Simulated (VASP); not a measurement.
# Fe2B (I4/mcm) in VASP: single point with r2SCAN

Aim: the single point of Fe2B with r2SCAN.

Program: VASP 6.6.1. These are calculated values, not measurements. Logs are shortened: lines on timing, memory, paths and dates and some standing lists are left out, and cuts for length are marked.

**1. The cell of the first run**

Symmetry: I4/mcm, No. 140, tetragonal system. The conventional cell has a = 5.099 Å, b = 5.099 Å, c = 4.240 Å, α = 90.00°, β = 90.00°, γ = 90.00°. Within 2.9 Å of Fe (site symmetry m2m) lie 4 B at 2.18 Å and 11 Fe at 2.41 to 2.72 Å. B (site symmetry 422) has 2 B at 2.12 Å and 8 Fe at 2.18 Å within 2.8 Å.

**2. Single point, r2SCAN, collinear spin, antiferromagnetic start**

File POSCAR:

```
Fe2B
1.0
   -2.5495000000      2.5495000000      2.1200000000
    2.5495000000     -2.5495000000      2.1200000000
    2.5495000000      2.5495000000     -2.1200000000
Fe B
4 2
Direct
    0.1670000000      0.6670000000      0.8340000000
    0.3330000000      0.1670000000      0.5000000000
    0.8330000000      0.3330000000      0.1660000000
    0.6670000000      0.8330000000      0.5000000000
    0.7500000000      0.7500000000      0.0000000000
    0.2500000000      0.2500000000      0.0000000000
```

File INCAR.step1:

```
SYSTEM = Fe2B
  ALGO = Normal
  EDIFF = 1E-4
  ENCUT = 520
  GGA = PE
  ISMEAR = -1
  ISPIN = 2
  LASPH = .TRUE.
  LCHARG = .FALSE.
  LMAXMIX = 4
  LREAL = .FALSE.
  LWAVE = .TRUE.
  MAGMOM = 4 4 -4 -4 0 0
  NBANDS = 32
  NELM = 150
  PREC = Accurate
  SIGMA = 0.05
```

File INCAR.step2:

```
SYSTEM = Fe2B
  ALGO = Normal
  EDIFF = 1E-7
  ENCUT = 520
  ISIF = 2
  ISMEAR = -1
  ISPIN = 2
  ISTART = 1
  LASPH = .TRUE.
  LCHARG = .FALSE.
  LMAXMIX = 4
  LMIXTAU = .TRUE.
  LORBIT = 11
  LREAL = .FALSE.
  LWAVE = .FALSE.
  MAGMOM = 4 4 -4 -4 0 0
  METAGGA = R2SCAN
  NBANDS = 32
  NELM = 150
  PREC = Accurate
  SIGMA = 0.05
```

File KPOINTS:

```
k-points
0
G
  7 7 7
  0 0 0
```

Potentials or basis: VASP PAW PBE potentials, release 64 (Fe, B).

On the command line:

```bash
cat potpaw_PBE.64/Fe/POTCAR potpaw_PBE.64/B/POTCAR > POTCAR
cp INCAR.step1 INCAR
mpirun -np 1 vasp_std > vasp.out
cp INCAR.step2 INCAR
mpirun -np 1 vasp_std > vasp.out
```

OUTCAR:

```text
SYSTEM = Fe2B
   EDIFF = 1E-7
   ENCUT = 520
   ISIF = 2
   ISMEAR = -1
   ISPIN = 2
   ISTART = 1
   LASPH = .TRUE.
   LORBIT = 11
   LREAL = .FALSE.
   METAGGA = R2SCAN
   NELM = 150
   PREC = Accurate

 ion  position               nearest neighbor table
   1  0.167  0.667  0.834-   5 2.18   6 2.18   5 2.18   6 2.18   3 2.41   3 2.43   3 2.43   2 2.69
                             4 2.69   2 2.69   4 2.69   4 2.72   2 2.72   2 2.72   4 2.72
   2  0.333  0.167  0.500-   5 2.18   6 2.18   6 2.18   5 2.18   4 2.41   4 2.43   4 2.43   1 2.69
                             3 2.69   1 2.69   3 2.69   3 2.72   1 2.72   1 2.72   3 2.72
   3  0.833  0.333  0.166-   5 2.18   6 2.18   5 2.18   6 2.18   1 2.41   1 2.43   1 2.43   4 2.69
                             2 2.69   2 2.69   4 2.69   2 2.72   4 2.72   2 2.72   4 2.72
   4  0.667  0.833  0.500-   6 2.18   5 2.18   5 2.18   6 2.18   2 2.41   2 2.43   2 2.43   3 2.69
                             1 2.69   3 2.69   1 2.69   1 2.72   3 2.72   1 2.72   3 2.72
   5  0.750  0.750  0.000-   6 2.12   6 2.12   1 2.18   3 2.18   4 2.18   2 2.18   4 2.18   2 2.18
                             1 2.18   3 2.18
   6  0.250  0.250  0.000-   5 2.12   5 2.12   1 2.18   2 2.18   3 2.18   3 2.18   2 2.18   1 2.18
                             4 2.18   4 2.18

  LATTYP: Found a body centered tetragonal cell.
 ALAT       =     5.0990000000
 C/A-ratio  =     0.8315355952

  Lattice vectors:

 A1 = (  -2.5495000000,   2.5495000000,   2.1200000000)
 A2 = (   2.5495000000,  -2.5495000000,   2.1200000000)
 A3 = (   2.5495000000,   2.5495000000,  -2.1200000000)

Analysis of symmetry for initial positions (statically):
=====================================================================
 Subroutine PRICEL returns:
 Original cell was already a primitive cell.

 Routine SETGRP: Setting up the symmetry group for a
 body centered tetragonal supercell.

 Subroutine GETGRP returns: Found 16 space group operations
 (whereof  8 operations were pure point group operations)
 out of a pool of 16 trial point group operations.

The static configuration has the point symmetry C_4h.
 The point group associated with its full space group is D_4h.

Analysis of symmetry for dynamics (positions and initial velocities):
=====================================================================
 Subroutine PRICEL returns:
 Original cell was already a primitive cell.

 Routine SETGRP: Setting up the symmetry group for a
 body centered tetragonal supercell.

 Subroutine GETGRP returns: Found 16 space group operations
 (whereof  8 operations were pure point group operations)
 out of a pool of 16 trial point group operations.

The dynamic configuration has the point symmetry C_4h.
 The point group associated with its full space group is D_4h.

Analysis of structural, dynamic, and magnetic symmetry:
=====================================================================
 Subroutine PRICEL returns:
 Original cell was already a primitive cell.

 Routine SETGRP: Setting up the symmetry group for a
 body centered tetragonal supercell.

 Subroutine GETGRP returns: Found  8 space group operations
 (whereof  4 operations were pure point group operations)
 out of a pool of 16 trial point group operations.

The overall configuration has the point symmetry C_2h.
 The point group associated with its full space group is D_2h.

 Subroutine INISYM returns: Found  8 space group operations
 (whereof  4 operations are pure point group operations),
 and found     1 'primitive' translations

----------------------------------------------------------------------------------------

                                     Primitive cell

  volume of cell :      55.1196

  direct lattice vectors                    reciprocal lattice vectors
    -2.549500000  2.549500000  2.120000000     0.000000000  0.196116886  0.235849057
     2.549500000 -2.549500000  2.120000000     0.196116886  0.000000000  0.235849057
     2.549500000  2.549500000 -2.120000000     0.196116886  0.196116886  0.000000000

  length of vectors
     4.182618857  4.182618857  4.182618857     0.306735408  0.306735408  0.277351160

  position of ions in fractional coordinates (direct lattice)
     0.167000000  0.667000000  0.834000000
     0.333000000  0.167000000  0.500000000
     0.833000000  0.333000000  0.166000000
     0.667000000  0.833000000  0.500000000
     0.750000000  0.750000000  0.000000000
     0.250000000  0.250000000  0.000000000

  ion indices of the primitive-cell ions
   primitive index   ion index
                 1           1
                 2           2
                 3           3
                 4           4
                 5           5
                 6           6

----------------------------------------------------------------------------------------

 KPOINTS: k-points

Automatic generation of k-mesh.
 Grid dimensions read from file:
 generate k-points for:    7    7    7

 Generating k-lattice:

  Cartesian coordinates                     Fractional coordinates (reciprocal lattice)
     0.000000000  0.028016698  0.033692722     0.142857143 -0.000000000  0.000000000
     0.028016698  0.000000000  0.033692722    -0.000000000  0.142857143  0.000000000
     0.028016698  0.028016698  0.000000000     0.000000000  0.000000000  0.142857143

  Length of vectors
     0.043819344  0.043819344  0.039621594

  Shift w.r.t. Gamma in fractional coordinates (k-lattice)
     0.000000000  0.000000000  0.000000000

 Subroutine IBZKPT returns following result:
 ===========================================

 Found     64 irreducible k-points:

 Following reciprocal coordinates:
            Coordinates               Weight
  0.000000  0.000000  0.000000      1.000000
  0.142857  0.000000  0.000000      4.000000
  0.142857  0.000000 -0.142857      4.000000
  0.285714  0.000000  0.000000      4.000000
  0.285714  0.000000 -0.285714      4.000000
  0.428571  0.000000  0.000000      4.000000
[... 16 lines left out ...]
 -0.285714  0.285714  0.000000      4.000000
  0.428571  0.428571  0.000000      8.000000
 [... further k-points ...]
   k-points           NKPTS =     64   k-points in BZ     NKDIM =     64   number of bands    NBANDS=     32
   number of dos      NEDOS =    301   number of ions     NIONS =      6
   total plane-waves  NPLWV =  32768
   dimension x,y,z NGX =    32 NGY =   32 NGZ =   32
   dimension x,y,z NGXF=    64 NGYF=   64 NGZF=   64
   ions per type =               4   2
   NGX,Y,Z   is equivalent  to a cutoff of  12.72, 12.72, 12.72 a.u.
   NGXF,Y,Z  is equivalent  to a cutoff of  25.44, 25.44, 25.44 a.u.
 SYSTEM =  Fe2B
   PREC   = accura    normal or accurate (medium, high low for compatibility)
   ISTART =      1    job   : 0-new  1-cont  2-samecut
   ICHARG =      0    charge: 1-file 2-atom 10-const
   ISPIN  =      2    spin polarized calculation?
   LNONCOLLINEAR =      F non collinear calculations
   LSORBIT =      F    spin-orbit coupling
   LASPH  =      T    aspherical Exc in radial PAW
   ENCUT  =  520.0 eV  38.22 Ry    6.18 a.u.   7.78  7.78  7.78*2*pi/ulx,y,z
   NELM   =    150;   NELMIN=  2; NELMDL=  0     # of ELM steps
   EDIFF  = 0.1E-06   stopping-criterion for ELM
   LREAL  =      F    real-space projection
   EDIFFG = 0.1E-05   stopping-criterion for IOM
   NSW    =      0    number of steps for IOM
   IBRION =     -1    ionic relax: 0-MD 1-quasi-New 2-CG
   NFREE  =      0    steps in history (QN), initial steepest desc. (CG)
   ISIF   =      2    stress and relaxation
   ISYM   =      2    0-nonsym 1-usesym 2-fastsym
   POTIM  = 0.5000    time-step for ionic-motion
   TEBEG  =    0.0;   TEEND  =   0.0 temperature during run
   PSTRESS=    0.0 pullay stress
   NELECT =      38.0000    total number of electrons
   NUPDOWN=      -1.0000    fix difference up-down
   EMIN   =  10.00;   EMAX   =-10.00  energy-range for DOS
   EFERMI =   0.00;   METHOD = LEGACY
   ISMEAR =    -1;   SIGMA  =   0.05  broadening in eV -4-tet -1-fermi 0-gaus
   EFERMI_NEDOS =   21; number of points for ismear=-14 and -15
   IALGO  =     38    algorithm
   IMIX   =      4    mixing-type and parameters
     AMIX     =   0.40;   BMIX     =  1.00
     AMIX_MAG =   1.60;   BMIX_MAG =  1.00
  volume/ion in A,a.u.               =       9.19        61.99
  Fermi-wavevector in a.u.,A,eV,Ry     =   1.446219  2.732958 28.457258  2.091549
  Thomas-Fermi vector in A             =   2.564312
   LORBIT       =     11    0 simple, 1 ext, 2 COOP (PROOUT), +10 PAW based schemes
   METAGGA = R2SCAN    functional components
   LHFCALC =     F    Hartree Fock is set to
   AEXX    =    0.0000 exact exchange contribution
   IVDW    =     0    specifies the selected vdW correction
   LEPSILON=     F    determine dielectric tensor
   LRPA    =     F    only Hartree local field effects (RPA)
 spin polarized calculation
  energy-cutoff  :      520.00
  volume of cell :       55.12
 maximum number of plane-waves:      1500
   NGX = 15   NGY = 15   NGZ = 15

 number of electron      38.0000005 magnetization       0.0000000

 number of electron      38.0000005 magnetization      -0.0000000

 Free energy of the ion-electron system (eV)
  ---------------------------------------------------
  ext. energy  EPLUGINS =         0.00000000
  ---------------------------------------------------
  free energy    TOTEN  =       -71.93123094 eV

  energy without entropy =      -71.89033973  energy(sigma->0) =      -71.91078533

 E-fermi :   7.2142     XC(G=0): -14.4572

 val. band max:        7.2065668358   @ k =  -0.4286  -0.2857   0.2857
 cond. band min:       7.2164771590   @ k =  -0.4286  -0.4286   0.2857
 fundamental gap:      0.0099103231
 Fermi energy:         7.2141677309

 spin component 1

 k-point     1 :       0.0000    0.0000    0.0000
  band No.  band energies     occupation
      1      -5.8062      1.00000
      2       0.3408      1.00000
      3       1.8153      1.00000
      4       1.9178      1.00000
      5       2.4565      1.00000
      6       2.5736      1.00000
[... 23 lines left out ...]
     30      15.8619      0.00000
     31      16.5450      0.00000
[... 751 lines left out ...]
      1      -4.1185      1.00000
      2      -0.8447      1.00000
      3      -0.3136      1.00000
      4       1.8988      1.00000
      5       2.3991      1.00000
      6       2.6713      1.00000
[... 23 lines left out ...]
     30      15.3835      0.00000
     31      17.4186      0.00000

 [... further k-points ...]

 spin component 2

 k-point     1 :       0.0000    0.0000    0.0000
  band No.  band energies     occupation
      1      -5.8061      1.00000
      2       0.3408      1.00000
      3       1.8152      1.00000
      4       1.9178      1.00000
      5       2.4565      1.00000
      6       2.5736      1.00000
[... 23 lines left out ...]
     30      15.8619      0.00000
     31      16.5451      0.00000
[... 751 lines left out ...]
      1      -4.1185      1.00000
      2      -0.8446      1.00000
      3      -0.3136      1.00000
      4       1.8988      1.00000
      5       2.3991      1.00000
      6       2.6714      1.00000
[... 23 lines left out ...]
     30      15.3835      0.00000
     31      17.4186      0.00000

 [... further k-points ...]

 [bands above 31 left out]

------------------------ aborting loop because EDIFF is reached ----------------------------------------

  FORCE on cell =-STRESS in cart. coord.  units (eV):
  Direction    XX          YY          ZZ          XY          YZ          ZX
  --------------------------------------------------------------------------------------
  -------------------------------------------------------------------------------------
  Total       -1.7739994     -1.1904255     -0.6081018      0.0000000      0.0000000      0.0000000
  in kB      -51.5653733    -34.6024568    -17.6758771      0.0000000      0.0000000      0.0000000
  external PRESSURE =     -34.6145690 kB  Pullay stress =       0.0000000 kB

 VOLUME and BASIS-vectors are now :
 -----------------------------------------------------------------------------
  energy-cutoff  :      520.00
  volume of cell :       55.12
      direct lattice vectors                 reciprocal lattice vectors
    -2.549500000  2.549500000  2.120000000     0.000000000  0.196116886  0.235849057
     2.549500000 -2.549500000  2.120000000     0.196116886  0.000000000  0.235849057
     2.549500000  2.549500000 -2.120000000     0.196116886  0.196116886  0.000000000

 POSITION                                       TOTAL-FORCE (eV/Angst)
 -----------------------------------------------------------------------------------
      3.40103      0.85153      0.00000        -0.216934     -0.075721     -0.000000
      0.85153      1.69797      0.00000        -0.216934      0.075721     -0.000000
     -0.85153      1.69797      2.12000         0.216934      0.075721      0.000000
      1.69797      0.85153      2.12000         0.216934     -0.075721      0.000000
      0.00000      0.00000      3.18000        -0.000000      0.000000      0.000000
      0.00000      0.00000      1.06000        -0.000000      0.000000      0.000000
 -----------------------------------------------------------------------------------
    total drift:                               -0.000000     -0.000000      0.000000

  FREE ENERGIE OF THE ION-ELECTRON SYSTEM (eV)
  ---------------------------------------------------
  free  energy   TOTEN  =       -71.9312309417 eV

  energy  without entropy=      -71.8903397261  energy(sigma->0) =      -71.91078533

 total charge

# of ion       s       p       d       tot
------------------------------------------
    1        0.475   0.682   6.283   7.440
    2        0.475   0.682   6.283   7.440
    3        0.475   0.682   6.283   7.440
    4        0.475   0.682   6.283   7.440
    5        0.686   1.128   0.000   1.814
    6        0.686   1.128   0.000   1.814
--------------------------------------------------
tot          3.273   4.983  25.134  33.390

 magnetization (x)

# of ion       s       p       d       tot
------------------------------------------
    1        0.031   0.031   2.089   2.151
    2        0.031   0.031   2.089   2.151
    3       -0.031  -0.031  -2.089  -2.151
    4       -0.031  -0.031  -2.089  -2.151
    5        0.000   0.000   0.000   0.000
    6        0.000   0.000   0.000   0.000
--------------------------------------------------
tot          0.000   0.000   0.000   0.000
```

It took 7.1 min on 1 thread of Intel Xeon 6975P-C (Granite Rapids), shared host; peak memory 0.33 GiB.

What came out:

| Item | Value |
| --- | --- |
| Free energy | -71.9312 eV |
| Pressure | -3.5 GPa |
| Largest force | 0.230 eV/Å |
| Band gap on the k mesh | zero (filled and empty bands overlap) |
| Net moment | 0.00 μB per cell |
| Site moments | Fe +2.15, -2.15 (each value once); B +0.00 μB |
| Valence electrons inside the program's atomic spheres | Fe 7.44; B 1.81 |

Forces on the atoms (eV/Å):
```
Fe  -0.217 -0.076  0.000
Fe  -0.217  0.076  0.000
Fe   0.217  0.076  0.000
Fe   0.217 -0.076  0.000
B    0.000  0.000  0.000
B    0.000  0.000  0.000
```

Caveat: the cell stands under tension; the antiferromagnetic order is the one typed at the start, and another may lie lower; the PAW data sets were made with another functional, which shifts forces and pressure a little.
